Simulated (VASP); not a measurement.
# SrMg (R-3m) in VASP: further runs

The runs below take SrMg through single point, relaxation of cell and atoms, with r2SCAN.

Everything below comes from runs of VASP 6.6.1. Logs are shortened: lines on timing, memory, paths and dates and some standing lists are left out, and cuts for length are marked.

## Step 1: The cell of the first run

Symmetry: R-3m, No. 166, trigonal system. Conventional cell: a = 4.056 Å, b = 4.056 Å, c = 16.873 Å, α = 90.00°, β = 90.00°, γ = 120.00°. Sr (site symmetry -3m) has 6 Mg at 3.66 Å and 6 Sr at 4.06 Å within 4.8 Å. Within 4.8 Å of Mg (site symmetry -3m) lie 6 Sr at 3.66 Å and 6 Mg at 4.06 Å.

## Step 2: Single point, r2SCAN

File POSCAR:

```
SrMg
1.0
    2.0282086659      1.1709868192      5.6242181778
   -2.0282086659      1.1709868192      5.6242181778
    0.0000000000     -2.3419736385      5.6242181778
Sr Mg
1 1
Direct
    0.5000000000      0.5000000000      0.5000000000
    0.0000000000      0.0000000000      0.0000000000
```

File INCAR.step1:

```
PREC     = Accurate       # precision mode
ENCUT    = 660            # plane-wave cutoff, eV
ISMEAR   = -1             # smearing method
SIGMA    = 0.1            # smearing width, eV
LREAL    = F              # projectors in reciprocal space
LASPH    = T              # aspherical terms in the spheres
NELM     = 120            # most SCF steps
NBANDS   = 13             # bands
GGA      = PE             # functional
ALGO     = Normal         # electronic algorithm
EDIFF    = 1E-5           # SCF threshold, eV
LWAVE    = T              # write WAVECAR
LCHARG   = F              # write CHGCAR
GGA_COMPAT= F
```

File INCAR.step2:

```
PREC     = Accurate       # precision mode
ENCUT    = 660            # plane-wave cutoff, eV
EDIFF    = 1E-6           # SCF threshold, eV
ISMEAR   = -1             # smearing method
SIGMA    = 0.1            # smearing width, eV
LREAL    = F              # projectors in reciprocal space
LASPH    = T              # aspherical terms in the spheres
NELM     = 120            # most SCF steps
ALGO     = Normal         # electronic algorithm
ISIF     = 2              # what is computed and relaxed
LWAVE    = F              # write WAVECAR
LCHARG   = F              # write CHGCAR
METAGGA  = R2SCAN         # meta-GGA
LMIXTAU  = T            
NBANDS   = 13             # bands
ISTART   = 1            
GGA_COMPAT= F
```

File KPOINTS:

```
regular mesh
0
Gamma
  5 5 5
```

Potentials or basis: VASP PAW PBE potentials, release 64 (Sr_sv, Mg).

Started as:

```
$ cat potpaw_PBE.64/Sr_sv/POTCAR potpaw_PBE.64/Mg/POTCAR > POTCAR
$ cp INCAR.step1 INCAR
$ mpirun -np 1 vasp_std > vasp.out
$ cp INCAR.step2 INCAR
$ mpirun -np 1 vasp_std > vasp.out
```

OUTCAR:

```text
PREC = Accurate
   ENCUT = 660
   EDIFF = 1E-6
   ISMEAR = -1
   LREAL = F
   LASPH = T
   NELM = 120
   ISIF = 2
   METAGGA = R2SCAN
   ISTART = 1

 ion  position               nearest neighbor table
   1  0.500  0.500  0.500-   2 3.66   2 3.66   2 3.66   2 3.66   2 3.66   2 3.66
   2  0.000  0.000  0.000-   1 3.66   1 3.66   1 3.66   1 3.66   1 3.66   1 3.66

  LATTYP: Found a trigonal (rhomboedric) cell.
 ALAT       =     6.0923452491
 COS(alpha) =     0.7783405504

  Lattice vectors:

 A1 = (   2.0282086659,   1.1709868192,   5.6242181778)
 A2 = (  -2.0282086659,   1.1709868192,   5.6242181778)
 A3 = (   0.0000000000,  -2.3419736385,   5.6242181778)

Analysis of symmetry for initial positions (statically):
=====================================================================
 Subroutine PRICEL returns:
 Original cell was already a primitive cell.

 Routine SETGRP: Setting up the symmetry group for a
 trigonal (rhombohedral) supercell.

 Subroutine GETGRP returns: Found 12 space group operations
 (whereof 12 operations were pure point group operations)
 out of a pool of 12 trial point group operations.

The static configuration has the point symmetry D_3d.

Analysis of symmetry for dynamics (positions and initial velocities):
=====================================================================
 Subroutine PRICEL returns:
 Original cell was already a primitive cell.

 Routine SETGRP: Setting up the symmetry group for a
 trigonal (rhombohedral) supercell.

 Subroutine GETGRP returns: Found 12 space group operations
 (whereof 12 operations were pure point group operations)
 out of a pool of 12 trial point group operations.

The dynamic configuration has the point symmetry D_3d.

 Subroutine INISYM returns: Found 12 space group operations
 (whereof 12 operations are pure point group operations),
 and found     1 'primitive' translations

----------------------------------------------------------------------------------------

                                     Primitive cell

  volume of cell :      80.1453

  direct lattice vectors                    reciprocal lattice vectors
     2.028208666  1.170986819  5.624218178     0.246522958  0.142330096  0.059267497
    -2.028208666  1.170986819  5.624218178    -0.246522958  0.142330096  0.059267497
     0.000000000 -2.341973638  5.624218178     0.000000000 -0.284660192  0.059267497

  length of vectors
     6.092345249  6.092345249  6.092345249     0.290764615  0.290764615  0.290764615

  position of ions in fractional coordinates (direct lattice)
     0.500000000  0.500000000  0.500000000
     0.000000000  0.000000000  0.000000000

  ion indices of the primitive-cell ions
   primitive index   ion index
                 1           1
                 2           2

----------------------------------------------------------------------------------------

 KPOINTS: regular mesh

Automatic generation of k-mesh.
 Grid dimensions read from file:
 generate k-points for:    5    5    5

 Generating k-lattice:

  Cartesian coordinates                     Fractional coordinates (reciprocal lattice)
     0.049304592  0.028466019  0.011853499     0.200000000  0.000000000  0.000000000
    -0.049304592  0.028466019  0.011853499     0.000000000  0.200000000  0.000000000
     0.000000000 -0.056932038  0.011853499     0.000000000  0.000000000  0.200000000

  Length of vectors
     0.058152923  0.058152923  0.058152923

  Shift w.r.t. Gamma in fractional coordinates (k-lattice)
     0.000000000  0.000000000  0.000000000

 Subroutine IBZKPT returns following result:
 ===========================================

 Found     19 irreducible k-points:

 Following reciprocal coordinates:
            Coordinates               Weight
  0.000000  0.000000  0.000000      1.000000
  0.200000  0.000000  0.000000      6.000000
  0.400000  0.000000  0.000000      6.000000
  0.200000  0.200000  0.000000      6.000000
  0.400000  0.200000  0.000000     12.000000
 -0.400000  0.200000  0.000000     12.000000
[... 11 lines left out ...]
  0.400000  0.400000  0.400000      2.000000
 -0.400000  0.400000  0.400000      6.000000
   k-points           NKPTS =     19   k-points in BZ     NKDIM =     19   number of bands    NBANDS=     13
   number of dos      NEDOS =    301   number of ions     NIONS =      2
   total plane-waves  NPLWV = 157464
   dimension x,y,z NGX =    54 NGY =   54 NGZ =   54
   dimension x,y,z NGXF=   108 NGYF=  108 NGZF=  108
   ions per type =               1   1
   NGX,Y,Z   is equivalent  to a cutoff of  14.74, 14.74, 14.74 a.u.
   NGXF,Y,Z  is equivalent  to a cutoff of  29.47, 29.47, 29.47 a.u.
 SYSTEM =  unknown system
   PREC   = accura    normal or accurate (medium, high low for compatibility)
   ISTART =      1    job   : 0-new  1-cont  2-samecut
   ICHARG =      0    charge: 1-file 2-atom 10-const
   ISPIN  =      1    spin polarized calculation?
   LNONCOLLINEAR =      F non collinear calculations
   LSORBIT =      F    spin-orbit coupling
   LASPH  =      T    aspherical Exc in radial PAW
   ENCUT  =  660.0 eV  48.51 Ry    6.96 a.u.  12.76 12.76 12.76*2*pi/ulx,y,z
   NELM   =    120;   NELMIN=  2; NELMDL=  0     # of ELM steps
   EDIFF  = 0.1E-05   stopping-criterion for ELM
   LREAL  =      F    real-space projection
   EDIFFG = 0.1E-04   stopping-criterion for IOM
   NSW    =      0    number of steps for IOM
   IBRION =     -1    ionic relax: 0-MD 1-quasi-New 2-CG
   NFREE  =      0    steps in history (QN), initial steepest desc. (CG)
   ISIF   =      2    stress and relaxation
   ISYM   =      2    0-nonsym 1-usesym 2-fastsym
   POTIM  = 0.5000    time-step for ionic-motion
   TEBEG  =    0.0;   TEEND  =   0.0 temperature during run
   PSTRESS=    0.0 pullay stress
   NELECT =      12.0000    total number of electrons
   NUPDOWN=      -1.0000    fix difference up-down
   EMIN   =  10.00;   EMAX   =-10.00  energy-range for DOS
   EFERMI =   0.00;   METHOD = LEGACY
   ISMEAR =    -1;   SIGMA  =   0.10  broadening in eV -4-tet -1-fermi 0-gaus
   EFERMI_NEDOS =   21; number of points for ismear=-14 and -15
   IALGO  =     38    algorithm
   IMIX   =      4    mixing-type and parameters
     AMIX     =   0.40;   BMIX     =  1.00
     AMIX_MAG =   1.60;   BMIX_MAG =  1.00
  volume/ion in A,a.u.               =      40.07       270.42
  Fermi-wavevector in a.u.,A,eV,Ry     =   0.869312  1.642762 10.281979  0.755704
  Thomas-Fermi vector in A             =   1.988117
   LORBIT       =      0    0 simple, 1 ext, 2 COOP (PROOUT), +10 PAW based schemes
   METAGGA = R2SCAN    functional components
   LHFCALC =     F    Hartree Fock is set to
   AEXX    =    0.0000 exact exchange contribution
   IVDW    =     0    specifies the selected vdW correction
   LEPSILON=     F    determine dielectric tensor
   LRPA    =     F    only Hartree local field effects (RPA)
 non-spin polarized calculation
  energy-cutoff  :      660.00
  volume of cell :       80.15
 maximum number of plane-waves:      3131
 NGX is ok and might be reduce to    54
   NGX = 25   NGY = 25   NGZ = 25

 number of electron      12.0000000 magnetization

 Free energy of the ion-electron system (eV)
  ---------------------------------------------------
  ext. energy  EPLUGINS =         0.00000000
  ---------------------------------------------------
  free energy    TOTEN  =       -18.98757853 eV

  energy without entropy =      -18.92759277  energy(sigma->0) =      -18.95758565

 E-fermi :   1.4686     XC(G=0):  -8.1199

 val. band max:        1.4522432396   @ k =   0.2000   0.0000   0.0000
 cond. band min:       1.7366394682   @ k =  -0.4000   0.2000   0.0000
 fundamental gap:      0.2843962287
 Fermi energy:         1.4685838093

 k-point     1 :       0.0000    0.0000    0.0000
  band No.  band energies     occupation
      1     -36.0512      2.00000
      2     -17.4301      2.00000
      3     -17.3200      2.00000
      4     -17.3200      2.00000
      5      -3.3190      2.00000
      6       1.2980      1.69249
      7       1.9703      0.01316
      8       4.6477      0.00000
      9       4.6477      0.00000
     10       6.0625      0.00000
     11       6.0625      0.00000
     12       8.2353      0.00000
     13       8.7700      0.00000

 k-point     2 :       0.2000    0.0000    0.0000
  band No.  band energies     occupation
      1     -36.0442      2.00000
      2     -17.4163      2.00000
      3     -17.4125      2.00000
      4     -17.3410      2.00000
      5      -2.7131      2.00000
      6       1.4522      1.08152
      7       2.3840      0.00021
      8       3.5388      0.00000
      9       5.1676      0.00000
     10       5.2857      0.00000
     11       5.3682      0.00000
     12       7.4559      0.00000
     13       8.2656      0.00000

 k-point     3 :       0.4000    0.0000    0.0000
  band No.  band energies     occupation
      1     -36.0329      2.00000
      2     -17.5577      2.00000
      3     -17.3933      2.00000
      4     -17.3747      2.00000
      5      -1.0527      2.00000
      6       1.2956      1.69888
      7       1.4228      1.22486
      8       3.3440      0.00000
      9       4.3177      0.00000
     10       4.6227      0.00000
     11       7.0161      0.00000
     12       7.0672      0.00000
     13       7.8351      0.00000

 k-point     4 :       0.2000    0.2000    0.0000
  band No.  band energies     occupation
      1     -36.0442      2.00000
      2     -17.4169      2.00000
      3     -17.4125      2.00000
      4     -17.3411      2.00000
      5      -2.6463      2.00000
      6       1.0768      1.96100
      7       2.6202      0.00002
      8       3.7412      0.00000
      9       4.8192      0.00000
     10       5.1965      0.00000
     11       5.7166      0.00000
     12       7.4996      0.00000
     13       8.4018      0.00000

 k-point     5 :       0.4000    0.2000    0.0000
  band No.  band energies     occupation
      1     -36.0350      2.00000
      2     -17.5065      2.00000
      3     -17.3987      2.00000
      4     -17.3930      2.00000
      5      -1.4856      2.00000
      6       1.3171      1.63950
      7       2.3312      0.00036
      8       3.2335      0.00000
      9       3.9345      0.00000
     10       4.3761      0.00000
     11       6.1189      0.00000
     12       7.2376      0.00000
     13       8.1452      0.00000
[... 177 lines left out ...]
 k-point    17 :      -0.4000   -0.4000    0.2000
  band No.  band energies     occupation
      1     -36.0329      2.00000
      2     -17.5571      2.00000
      3     -17.3958      2.00000
      4     -17.3749      2.00000
      5      -0.7100      2.00000
      6       0.8377      1.99637
      7       1.4012      1.32473
      8       3.1952      0.00000
      9       4.2646      0.00000
     10       5.2081      0.00000
     11       6.5187      0.00000
     12       6.8934      0.00000
     13       7.7004      0.00000

 k-point    18 :       0.4000    0.4000    0.4000
  band No.  band energies     occupation
      1     -36.0511      2.00000
      2     -17.4369      2.00000
      3     -17.3202      2.00000
      4     -17.3202      2.00000
      5      -2.4717      2.00000
      6      -1.0863      2.00000
      7       3.8326      0.00000
      8       4.5469      0.00000
      9       4.5469      0.00000
     10       6.2385      0.00000
     11       6.2385      0.00000
     12       7.8293      0.00000
     13       9.6194      0.00000

 k-point    19 :      -0.4000    0.4000    0.4000
  band No.  band energies     occupation
      1     -36.0441      2.00000
      2     -17.4218      2.00000
      3     -17.4125      2.00000
      4     -17.3412      2.00000
      5      -1.8547      2.00000
      6      -0.6973      2.00000
      7       3.2674      0.00000
      8       4.1213      0.00000
      9       5.0214      0.00000
     10       5.2770      0.00000
     11       5.8803      0.00000
     12       7.1066      0.00000
     13       8.7023      0.00000

------------------------ aborting loop because EDIFF is reached ----------------------------------------

  FORCE on cell =-STRESS in cart. coord.  units (eV):
  Direction    XX          YY          ZZ          XY          YZ          ZX
  --------------------------------------------------------------------------------------
  -------------------------------------------------------------------------------------
  Total       -0.0178221     -0.0178221     -0.0282549      0.0000000      0.0000000     -0.0000000
  in kB       -0.3562804     -0.3562804     -0.5648403      0.0000000      0.0000000     -0.0000000
  external PRESSURE =      -0.4258004 kB  Pullay stress =       0.0000000 kB

 VOLUME and BASIS-vectors are now :
 -----------------------------------------------------------------------------
  energy-cutoff  :      660.00
  volume of cell :       80.15
      direct lattice vectors                 reciprocal lattice vectors
     2.028208666  1.170986819  5.624218178     0.246522958  0.142330096  0.059267497
    -2.028208666  1.170986819  5.624218178    -0.246522958  0.142330096  0.059267497
     0.000000000 -2.341973638  5.624218178     0.000000000 -0.284660192  0.059267497

 POSITION                                       TOTAL-FORCE (eV/Angst)
 -----------------------------------------------------------------------------------
      0.00000     -0.00000      8.43633        -0.000000      0.000000      0.000000
      0.00000      0.00000      0.00000         0.000000      0.000000     -0.000000
 -----------------------------------------------------------------------------------
    total drift:                                0.000000     -0.000000      0.000000

  FREE ENERGIE OF THE ION-ELECTRON SYSTEM (eV)
  ---------------------------------------------------
  free  energy   TOTEN  =       -18.9875785281 eV

  energy  without entropy=      -18.9275927673  energy(sigma->0) =      -18.95758565
```

Wall time 10 min (1 thread of Intel Xeon 8259CL, shared host); peak memory 0.44 GiB.

What came out:

| Quantity | Value |
| --- | --- |
| Free energy | -18.9876 eV |
| Pressure | 0.0 GPa |
| Band gap on the k mesh | zero (bands 6 and 7 overlap by 0.51 eV) |

Caveat: the k points lie up to 0.37 Å⁻¹ apart, too coarse for converged energies and pressures of a metal; the PAW data sets were made with another functional, which shifts forces and pressure a little.

## Step 3: Relaxation of cell and atoms, r2SCAN

This run uses another cell than the first one, of 39.88 Å³/atom.

File POSCAR:

```
SrMg
1.0
    2.0418070000      1.1788380000      5.5224160000
   -2.0418070000      1.1788380000      5.5224160000
    0.0000000000     -2.3576760000      5.5224160000
Sr Mg
1 1
Direct
    0.5000000000      0.5000000000      0.5000000000
    0.0000000000      0.0000000000      0.0000000000
```

File INCAR.step1:

```
ALGO = Normal
EDIFF = 1E-5
EDIFFG = -0.005
ENCUT = 660
GGA = PE
GGA_COMPAT = F
IBRION = 2
ISIF = 3
ISMEAR = -1
LASPH = T
LCHARG = F
LREAL = F
LWAVE = T
NELM = 120
NELMIN = 4
NSW = 100
PREC = Accurate
SIGMA = 0.1
```

File INCAR.step2:

```
ALGO = Normal
EDIFF = 1E-7
EDIFFG = -0.03
ENCUT = 660
GGA_COMPAT = F
IBRION = 2
ISIF = 3
ISMEAR = -1
ISTART = 1
LASPH = T
LCHARG = F
LMIXTAU = T
LREAL = F
LWAVE = F
METAGGA = R2SCAN
NELM = 120
NELMIN = 4
NSW = 80
PREC = Accurate
SIGMA = 0.1
```

File KPOINTS:

```
k-points
0
Gamma
  5 5 5
```

Potentials or basis: VASP PAW PBE potentials, release 64 (Sr_sv, Mg).

Started as:

```
$ cat potpaw_PBE.64/Sr_sv/POTCAR potpaw_PBE.64/Mg/POTCAR > POTCAR
$ cp INCAR.step1 INCAR
$ mpirun -np 1 vasp_std > vasp.out
$ cp INCAR.step2 INCAR
$ mpirun -np 1 vasp_std > vasp.out
```

Run time: 33 min. Hardware: 1 thread of Intel Xeon 8259CL, shared host; peak memory 0.43 GiB.

The run converged. Its results:

- Free energy: -18.9872 eV
- Relaxed volume: 40.26 Å³/atom
- Relaxed cell: a = 6.066 Å, b = 6.066 Å, c = 6.066 Å, α = 39.28°, β = 39.28°, γ = 39.28°
- Space group after relaxing (to 0.1 Å): R-3m (No. 166)
- Energy gained by relaxing: 0.7 meV/atom
- Ionic steps: 5
- Pressure after relaxing: -0.1 GPa
- Band gap on the k mesh: zero (bands 6 and 7 overlap by 0.55 eV)

Stress tensor (GPa, compression positive):
```
-0.11  0.00  0.00
 0.00 -0.11  0.00
 0.00  0.00  0.01
```

The path:
| step | energy change (eV) | largest force (eV/Å) | pressure (GPa) | volume (Å³) |
| --- | --- | --- | --- | --- |
| 1 | 0.0000 | 0.0000 | 0.16 | 79.75 |
| 2 | -0.0008 | 0.0000 | 0.04 | 80.21 |
| 3 | -0.0011 | 0.0000 | -0.12 | 80.82 |
| 4 | -0.0011 | 0.0000 | -0.09 | 80.71 |
| 5 | -0.0014 | 0.0000 | -0.07 | 80.52 |

Final structure:
```
Sr Mg
1.0
     2.03910    1.17727    5.59055
    -2.03910    1.17727    5.59055
     0.00000   -2.35454    5.59055
Sr Mg
1 1
Direct
  0.50000 0.50000 0.50000
  0.00000 0.00000 0.00000
```

Levels at points of the mesh, in eV from the Fermi level:
```csv
k point,band 3,band 4,band 5,band 6,band 7,band 8,band 9,band 10
"(0.00, 0.00, 0.00)",-18.81,-18.81,-4.78,-0.12,0.56,3.16,3.16,4.53
```

Caveat: the k points lie up to 0.36 Å⁻¹ apart in the final cell, too coarse for converged energies and pressures of a metal; the PAW data sets were made with another functional, which shifts forces and pressure a little.
